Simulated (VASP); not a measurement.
# What goes wrong when the gap of ZrO2 is computed with a bad input

Aim: see how common mistakes in a band-structure run show up, on ZrO2. The starting structure is a measured crystal structure from the Crystallography Open Database. Cell and atoms stay as given unless a step says otherwise.

Method: Kohn-Sham DFT with plane waves and PAW; LDA, in VASP 6.6.1.

## Step 1: The starting structure

The structure is tetragonal, space group P4_2/nmc (No. 137). Conventional cell: a = 3.596 Å, b = 3.596 Å, c = 5.177 Å, α = 90.00°, β = 90.00°, γ = 90.00°. Zr has 8 O at 2.08 to 2.37 Å nearest. Nearest to O lie 4 Zr at 2.08 to 2.37 Å. Farther neighbours and most contacts between anions are not listed.

## Step 2: Reference bands

Input file INCAR:

```
SYSTEM = ZrO2
PREC = Accurate
ENCUT = 460
EDIFF = 1E-06
NELM = 100
ISMEAR = 0
SIGMA = 0.03
LREAL = .FALSE.
ALGO = Normal
GGA = CA
NBANDS = 40
LORBIT = 11
LWAVE = .FALSE.
LCHARG = .FALSE.
KPAR = 4
LASPH = .TRUE.
```

Input file POSCAR:

```
ZrO2
1.0
    3.5961000000      0.0000000000      0.0000000000
    0.0000000000      3.5961000000      0.0000000000
    0.0000000000      0.0000000000      5.1770000000
Zr O
2 4
Direct
    0.5000000000      0.5000000000      0.5000000000
    0.0000000000      0.0000000000      0.0000000000
    0.5000000000      0.0000000000      0.7970000000
    0.5000000000      0.0000000000      0.2970000000
    0.0000000000      0.5000000000      0.7030000000
    0.0000000000      0.5000000000      0.2030000000
```

Input file KPOINTS:

```
Automatic mesh
0
Gamma
6 6 4
0 0 0
```

Input file KPOINTS_OPT:

```
Line mode
8
Line-mode
Reciprocal
  0.00000000   0.00000000   0.00000000 GAMMA
  0.00000000   0.50000000   0.00000000 X

  0.00000000   0.50000000   0.00000000 X
  0.50000000   0.50000000   0.00000000 M

  0.50000000   0.50000000   0.00000000 M
  0.00000000   0.00000000   0.00000000 GAMMA

  0.00000000   0.00000000   0.00000000 GAMMA
  0.00000000   0.00000000   0.50000000 Z

  0.00000000   0.00000000   0.50000000 Z
  0.00000000   0.50000000   0.50000000 R

  0.00000000   0.50000000   0.50000000 R
  0.50000000   0.50000000   0.50000000 A

  0.50000000   0.50000000   0.50000000 A
  0.00000000   0.00000000   0.50000000 Z

  0.00000000   0.50000000   0.00000000 X
  0.00000000   0.50000000   0.50000000 R

  0.50000000   0.50000000   0.00000000 M
  0.50000000   0.50000000   0.50000000 A
```

The projector-augmented-wave data sets are Zr_sv and O (LDA family, release 64).

The run is started by

```console
> mpirun -np 4 vasp_std
```

The log of the run:

```text
[banner, memory and clock lines left out]
running    4 mpi-ranks, on    1 nodes
 distrk:  each k-point on    1 cores,    4 groups
 distr:  one band on    1 cores,    1 groups

 POSCAR found type information on POSCAR ZrO
 POSCAR found :  2 types and       6 ions
 LDA part: xc-table for (Slater(with rela. corr.)+CA(PZ))
 , standard interpolation
 POSCAR, INCAR and KPOINTS ok, starting setup
 FFT: planning ... GRIDC
 FFT: planning ... GRID_SOFT
 FFT: planning ... GRID
 WAVECAR not read
 entering main loop
       N       E                     dE             d eps       ncg     rms          rms(c)
DAV:   1     0.365115097646E+03    0.36512E+03   -0.24692E+04  2400   0.112E+03
DAV:   2    -0.494755850539E+02   -0.41459E+03   -0.39183E+03  2720   0.340E+02
DAV:   3    -0.737107917768E+02   -0.24235E+02   -0.23996E+02  3528   0.757E+01
DAV:   4    -0.747524318212E+02   -0.10416E+01   -0.10385E+01  3360   0.123E+01
DAV:   5    -0.747626346690E+02   -0.10203E-01   -0.10202E-01  3040   0.130E+00    0.368E+01
DAV:   6    -0.631377073257E+02    0.11625E+02   -0.26922E+01  2800   0.369E+01    0.123E+01
DAV:   7    -0.629342422889E+02    0.20347E+00   -0.22936E+00  2888   0.827E+00    0.110E+01
DAV:   8    -0.629777950503E+02   -0.43553E-01   -0.13977E+00  2720   0.723E+00    0.102E+01
DAV:   9    -0.627970584304E+02    0.18074E+00   -0.43285E-01  2688   0.394E+00    0.436E-01
DAV:  10    -0.627979057768E+02   -0.84735E-03   -0.14461E-02  2880   0.821E-01    0.892E-01
DAV:  11    -0.627967397753E+02    0.11660E-02   -0.32587E-03  2768   0.413E-01    0.750E-02
DAV:  12    -0.627967318975E+02    0.78778E-05   -0.96061E-05  2952   0.526E-02    0.439E-02
DAV:  13    -0.627967332394E+02   -0.13419E-05   -0.88691E-06  3112   0.184E-02    0.430E-03
DAV:  14    -0.627967331408E+02    0.98620E-07   -0.86272E-07  1848   0.654E-03
   1 F= -.62796733E+02 E0= -.62796733E+02  d E =-.282937E-31
 Start KPOINTS_OPT (optional k-point list driver)
k-point batch [1-30\72]
       N       E                     dE             ncg
DAV:   1     0.140637195498E+04   -0.24461E+05     2400
DAV:   2    -0.105692244751E+05   -0.11976E+05     2792
DAV:   3    -0.112816191377E+05   -0.71239E+03     3680
DAV:   4    -0.113114330180E+05   -0.29814E+02     3184
DAV:   5    -0.113119509193E+05   -0.51790E+00     3168
DAV:   6    -0.113119543636E+05   -0.34443E-02     2992
DAV:   7    -0.113119544307E+05   -0.67105E-04     3024
DAV:   8    -0.113119544322E+05   -0.14712E-05     1864
DAV:   9    -0.113119544323E+05   -0.98229E-07     1784
[...]
k-point batch [61-72\72]
       N       E                     dE             ncg
DAV:   1     0.258913261335E+05   -0.19191E+05      960
DAV:   2     0.210637298545E+05   -0.48276E+04     1128
DAV:   3     0.207732997756E+05   -0.29043E+03     1456
DAV:   4     0.207622439092E+05   -0.11056E+02     1304
DAV:   5     0.207620359329E+05   -0.20798E+00     1200
DAV:   6     0.207620347145E+05   -0.12183E-02     1160
DAV:   7     0.207620346882E+05   -0.26316E-04     1168
DAV:   8     0.207620346876E+05   -0.58403E-06      856
```

Run time: 21 s. Hardware: 4 MPI ranks of AMD EPYC 9R45, shared host; peak memory 0.76 GiB; 82 s of CPU time.

Lines that name or quote the potential files are left out of all logs, and their timing lines are given in words.

OUTCAR, selected parts (step 2):

```text
ion  position               nearest neighbor table
   1  0.500  0.500  0.500-   4 2.08   5 2.08   4 2.08   5 2.08   3 2.37   3 2.37   6 2.37   6 2.37
                             2 3.63   2 3.63   2 3.63   2 3.63   2 3.63   2 3.63   2 3.63   2 3.63
   2  0.000  0.000  0.000-   3 2.08   6 2.08   6 2.08   3 2.08   5 2.37   5 2.37   4 2.37   4 2.37
                             1 3.63   1 3.63   1 3.63   1 3.63   1 3.63   1 3.63   1 3.63   1 3.63
   3  0.500  0.000  0.797-   2 2.08   2 2.08   1 2.37   1 2.37
   4  0.500  0.000  0.297-   1 2.08   1 2.08   2 2.37   2 2.37
   5  0.000  0.500  0.703-   1 2.08   1 2.08   2 2.37   2 2.37
   6  0.000  0.500  0.203-   2 2.08   2 2.08   1 2.37   1 2.37

  LATTYP: Found a simple tetragonal cell.
 ALAT       =     3.5961000000
 C/A-ratio  =     1.4396151386

 Subroutine GETGRP returns: Found 16 space group operations
 (whereof  8 operations were pure point group operations)

The static configuration has the point symmetry D_2d.
 The point group associated with its full space group is D_4h.

 Found     30 irreducible k-points:

   k-points           NKPTS =     30   k-points in BZ     NKDIM =     30   number of bands    NBANDS=     40

   dimension x,y,z NGX =    28 NGY =   28 NGZ =   36
   dimension x,y,z NGXF=    56 NGYF=   56 NGZF=   72

   ENCUT  =  460.0 eV  33.81 Ry    5.81 a.u.   6.29  6.29  9.05*2*pi/ulx,y,z

   NELECT =      48.0000    total number of electrons

 k-points in reciprocal lattice and weights: Automatic mesh
   0.00000000  0.00000000  0.00000000       0.007
   0.16666667  0.00000000  0.00000000       0.028
   0.33333333  0.00000000  0.00000000       0.028
   0.50000000  0.00000000  0.00000000       0.014
   0.16666667  0.16666667  0.00000000       0.028
   0.33333333  0.16666667  0.00000000       0.056
   0.50000000  0.16666667  0.00000000       0.028
   0.33333333  0.33333333  0.00000000       0.028
   0.50000000  0.33333333  0.00000000       0.028
[...]
0.50000000  0.33333333  0.50000000       0.028
   0.50000000  0.50000000  0.50000000       0.007

 average (electrostatic) potential at core
       1 -75.7797       2 -75.7797       3 -68.0217       4 -68.0217       5 -68.0217
       6 -68.0217

 E-fermi :   6.4099

 k-point     1 :       0.0000    0.0000    0.0000
  band No.  band energies     occupation
    ...
     20       4.8967      2.00000
     21       5.6090      2.00000
     22       6.0509      2.00000
     23       6.0509      2.00000
     24       6.0660      2.00000
     25      10.0710      0.00000
     26      10.5694      0.00000
     27      11.2083      0.00000
     28      11.3675      0.00000
     29      12.7907      0.00000
    ...

 k-point     2 :       0.1667    0.0000    0.0000
  band No.  band energies     occupation
    ...
     20       4.7865      2.00000
     21       5.5011      2.00000
     22       5.5411      2.00000
     23       5.9830      2.00000
     24       6.1225      2.00000
     25      10.5280      0.00000
     26      10.7349      0.00000
     27      11.0727      0.00000
     28      11.3954      0.00000
     29      12.9413      0.00000
    ...

 k-point     3 :       0.3333    0.0000    0.0000
  band No.  band energies     occupation
    ...
     20       4.2307      2.00000
     21       4.6610      2.00000
     22       5.3734      2.00000
     23       5.9344      2.00000
     24       6.1623      2.00000
     25      10.6746      0.00000
     26      10.7258      0.00000
     27      11.1942      0.00000
     28      11.4661      0.00000
     29      12.8298      0.00000
    ...

  Total       -3.2198019     -3.2198019     -2.8854926      0.0000000      0.0000000      0.0000000
  in kB      -77.0545070    -77.0545070    -69.0540037      0.0000000      0.0000000      0.0000000
  external PRESSURE =     -74.3876726 kB  Pullay stress =       0.0000000 kB

  energy-cutoff  :      460.00
  volume of cell :       66.95
      direct lattice vectors                 reciprocal lattice vectors
     3.596100000  0.000000000  0.000000000     0.278079030  0.000000000  0.000000000
     0.000000000  3.596100000  0.000000000     0.000000000  0.278079030  0.000000000
     0.000000000  0.000000000  5.177000000     0.000000000  0.000000000  0.193162063

 POSITION                                       TOTAL-FORCE (eV/Angst)
 -----------------------------------------------------------------------------------
      1.79805      1.79805      2.58850        -0.000000     -0.000000      0.000000
      0.00000      0.00000      0.00000        -0.000000      0.000000      0.000000
      1.79805      0.00000      4.12607         0.000000      0.000000      0.049873
      1.79805      0.00000      1.53757        -0.000000      0.000000      0.049873
      0.00000      1.79805      3.63943        -0.000000     -0.000000     -0.049873
      0.00000      1.79805      1.05093         0.000000      0.000000     -0.049873
 -----------------------------------------------------------------------------------
    total drift:                                0.000000      0.000000      0.000000

  FREE ENERGIE OF THE ION-ELECTRON SYSTEM (eV)
  ---------------------------------------------------
  free  energy   TOTEN  =       -62.7967331408 eV

  energy  without entropy=      -62.7967331408  energy(sigma->0) =      -62.79673314

 total charge
# of ion       s       p       d       tot
------------------------------------------
    1        2.181   6.052   1.395   9.629
    2        2.181   6.052   1.395   9.629
    3        1.561   3.516   0.000   5.077
    4        1.561   3.516   0.000   5.077
    5        1.561   3.516   0.000   5.077
    6        1.561   3.516   0.000   5.077
--------------------------------------------------
tot         10.607  26.169   2.790  39.566

[... 3 further parts left out ...]
```

At this level the cell is under a tension of 7.4 GPa, so at these settings it is away from equilibrium.

The reference gap is 3.887 eV.

## Step 3: Bands with a cutoff far too low

A slip made on purpose: a cutoff far too low. Against step 2 the input has ENCUT = 180 (also changed: NELM).

INCAR, as its differences from that of step 2:

```diff
@@ -2,5 +2,5 @@
 PREC = Accurate
-ENCUT = 460
+ENCUT = 180
 EDIFF = 1E-06
-NELM = 100
+NELM = 60
 ISMEAR = 0
```

POSCAR is that of step 2.

KPOINTS is that of step 2.

KPOINTS_OPT is that of step 2.

The run is started by

```console
> mpirun -np 4 vasp_std
```

The log of the run:

```text
[... set-up lines as in an earlier step ...]
 entering main loop
       N       E                     dE             d eps       ncg     rms          rms(c)
DAV:   1     0.148591143431E+03    0.14859E+03   -0.13648E+04  2640   0.563E+02
DAV:   2    -0.605454719290E+02   -0.20914E+03   -0.20097E+03  2856   0.211E+02
DAV:   3    -0.713030955686E+02   -0.10758E+02   -0.10689E+02  3696   0.384E+01
DAV:   4    -0.714210770991E+02   -0.11798E+00   -0.11790E+00  2848   0.366E+00
[...]
DAV:  12    -0.651215456344E+02    0.87486E-05   -0.65271E-05  2912   0.361E-02    0.211E-02
DAV:  13    -0.651215351799E+02    0.10455E-04   -0.23124E-05  2944   0.276E-02    0.488E-03
DAV:  14    -0.651215352650E+02   -0.85086E-07   -0.14986E-06  2064   0.526E-03
   1 F= -.65121535E+02 E0= -.65121535E+02  d E =-.218844E-19
 Start KPOINTS_OPT (optional k-point list driver)
k-point batch [1-30\72]
       N       E                     dE             ncg
DAV:   1    -0.498460250270E+04   -0.21840E+05     2584
DAV:   2    -0.113055856196E+05   -0.63210E+04     2840
DAV:   3    -0.116642091997E+05   -0.35862E+03     3728
DAV:   4    -0.116683669936E+05   -0.41578E+01     2768
DAV:   5    -0.116684192132E+05   -0.52220E-01     3104
DAV:   6    -0.116684203980E+05   -0.11848E-02     2752
DAV:   7    -0.116684204258E+05   -0.27835E-04     2456
DAV:   8    -0.116684204269E+05   -0.11125E-05     1704
DAV:   9    -0.116684204270E+05   -0.75412E-07     1696
[...]
k-point batch [61-72\72]
       N       E                     dE             ncg
DAV:   1     0.142498123446E+05   -0.14290E+05     1040
DAV:   2     0.116744418656E+05   -0.25754E+04     1088
DAV:   3     0.115253882469E+05   -0.14905E+03     1520
DAV:   4     0.115235187873E+05   -0.18695E+01     1128
DAV:   5     0.115234956188E+05   -0.23169E-01     1232
DAV:   6     0.115234953033E+05   -0.31557E-03     1120
DAV:   7     0.115234952969E+05   -0.63901E-05      992
DAV:   8     0.115234952967E+05   -0.17763E-06      760
```

Elapsed: 5.4 s, on 4 MPI ranks; peak memory 0.46 GiB.

OUTCAR, selected parts (step 3):

```text
  Total     -109.2882858   -109.2882858   -110.6166852      0.0000000      0.0000000      0.0000000
  in kB    -2615.4264501  -2615.4264501  -2647.2169651      0.0000000      0.0000000      0.0000000
  external PRESSURE =   -2626.0232885 kB  Pullay stress =       0.0000000 kB

 POSITION                                       TOTAL-FORCE (eV/Angst)
 -----------------------------------------------------------------------------------
      1.79805      1.79805      2.58850         0.000000     -0.000000      0.000000
      0.00000      0.00000      0.00000        -0.000000      0.000000      0.000000
      1.79805      0.00000      4.12607         0.000000      0.000000     -1.054461
      1.79805      0.00000      1.53757         0.000000      0.000000     -1.054461
      0.00000      1.79805      3.63943        -0.000000      0.000000      1.054461
      0.00000      1.79805      1.05093         0.000000      0.000000      1.054461
 -----------------------------------------------------------------------------------
    total drift:                                0.000000      0.000000      0.000000

  FREE ENERGIE OF THE ION-ELECTRON SYSTEM (eV)
  ---------------------------------------------------
  free  energy   TOTEN  =       -65.1215352650 eV

  energy  without entropy=      -65.1215352650  energy(sigma->0) =      -65.12153526

[... 1 part as in an earlier step ...]

[... 2 further parts left out ...]
[key lines of the parts left out:]
E-fermi :   6.5150
```

With a cutoff far too low the gap is 3.918 eV, +0.031 eV from the reference.

## Step 4: Bands with too few electronic steps

A slip made on purpose: too few electronic steps. Against step 2 the input has NELM = 4.

INCAR, as its differences from that of step 3:

```diff
@@ -2,5 +2,5 @@
 PREC = Accurate
-ENCUT = 180
+ENCUT = 460
 EDIFF = 1E-06
-NELM = 60
+NELM = 4
 ISMEAR = 0
```

POSCAR is that of step 3.

KPOINTS is that of step 3.

KPOINTS_OPT is that of step 3.

The run is started by

```console
> mpirun -np 4 vasp_std
```

The log of the run:

```text
[... set-up lines as in an earlier step ...]
 entering main loop
       N       E                     dE             d eps       ncg     rms          rms(c)
[... 4 cycles as in an earlier step ...]
 -----------------------------------------------------------------------------
|                                                                             |
|           W    W    AA    RRRRR   N    N  II  N    N   GGGG   !!!           |
|           W    W   A  A   R    R  NN   N  II  NN   N  G    G  !!!           |
|           W    W  A    A  R    R  N N  N  II  N N  N  G       !!!           |
|           W WW W  AAAAAA  RRRRR   N  N N  II  N  N N  G  GGG   !            |
|           WW  WW  A    A  R   R   N   NN  II  N   NN  G    G                |
|           W    W  A    A  R    R  N    N  II  N    N   GGGG   !!!           |
|                                                                             |
|     The electronic self-consistency was not achieved in the given           |
|     number of steps (NELM). The forces and other quantities evaluated       |
|     might not be reliable so examine the results carefully. If you find     |
|     spurious results, we suggest increasing NELM, if you were close to      |
|     convergence or switching to a different ALGO or adjusting the           |
|     density mixing parameters otherwise.                                    |
|                                                                             |
 -----------------------------------------------------------------------------

   1 F= -.74752432E+02 E0= -.74752432E+02  d E =-.133246E-21
 Start KPOINTS_OPT (optional k-point list driver)
k-point batch [1-30\72]
       N       E                     dE             ncg
DAV:   1     0.176034328846E+04   -0.24107E+05     2400
DAV:   2    -0.101324346107E+05   -0.11893E+05     2800
DAV:   3    -0.108379835265E+05   -0.70555E+03     3704
DAV:   4    -0.108658988181E+05   -0.27915E+02     3136
[...]
k-point batch [61-72\72]
       N       E                     dE             ncg
DAV:   1     0.260334672256E+05   -0.19049E+05      960
DAV:   2     0.212372019237E+05   -0.47963E+04     1128
DAV:   3     0.209508728690E+05   -0.28633E+03     1440
DAV:   4     0.209392983930E+05   -0.11574E+02     1320
```

It took 9.4 s on 4 MPI ranks; peak memory 0.76 GiB.

OUTCAR, selected parts (step 4):

```text
  Total       72.0118078     72.0118078     72.9396827      0.0000000      0.0000000      0.0000000
  in kB     1723.3465180   1723.3465180   1745.5519047      0.0000000      0.0000000      0.0000000
  external PRESSURE =    1730.7483135 kB  Pullay stress =       0.0000000 kB

 POSITION                                       TOTAL-FORCE (eV/Angst)
 -----------------------------------------------------------------------------------
      1.79805      1.79805      2.58850         0.000000     -0.000000      0.000000
      0.00000      0.00000      0.00000         0.000000      0.000000      0.000000
      1.79805      0.00000      4.12607         0.000000      0.000000     -0.714110
      1.79805      0.00000      1.53757         0.000000      0.000000     -0.714110
      0.00000      1.79805      3.63943        -0.000000     -0.000000      0.714110
      0.00000      1.79805      1.05093         0.000000     -0.000000      0.714110
 -----------------------------------------------------------------------------------
    total drift:                                0.000000      0.000000      0.000000

  FREE ENERGIE OF THE ION-ELECTRON SYSTEM (eV)
  ---------------------------------------------------
  free  energy   TOTEN  =       -74.7524318212 eV

  energy  without entropy=      -74.7524318212  energy(sigma->0) =      -74.75243182

[... 2 parts as in an earlier step ...]

[... 1 further part left out ...]
[key lines of the parts left out:]
E-fermi :   3.1587
```

The electronic loop didn't reach EDIFF within its 4 cycles (NELM).

(Continued in part 2 of 2.)

[Lines on the potential files, build, host, timing and source positions are cut from VASP's logs without a mark.]

[Logs are printed without paths, hosts, clocks, repeated set-up lines and the standing remarks that a program may print on its own settings, such as how far it seeks lower states.]

[Hosts, paths, dates, database ids (printed as entryN), source tags and the programs' standing remarks are cut or masked in the printed files.]
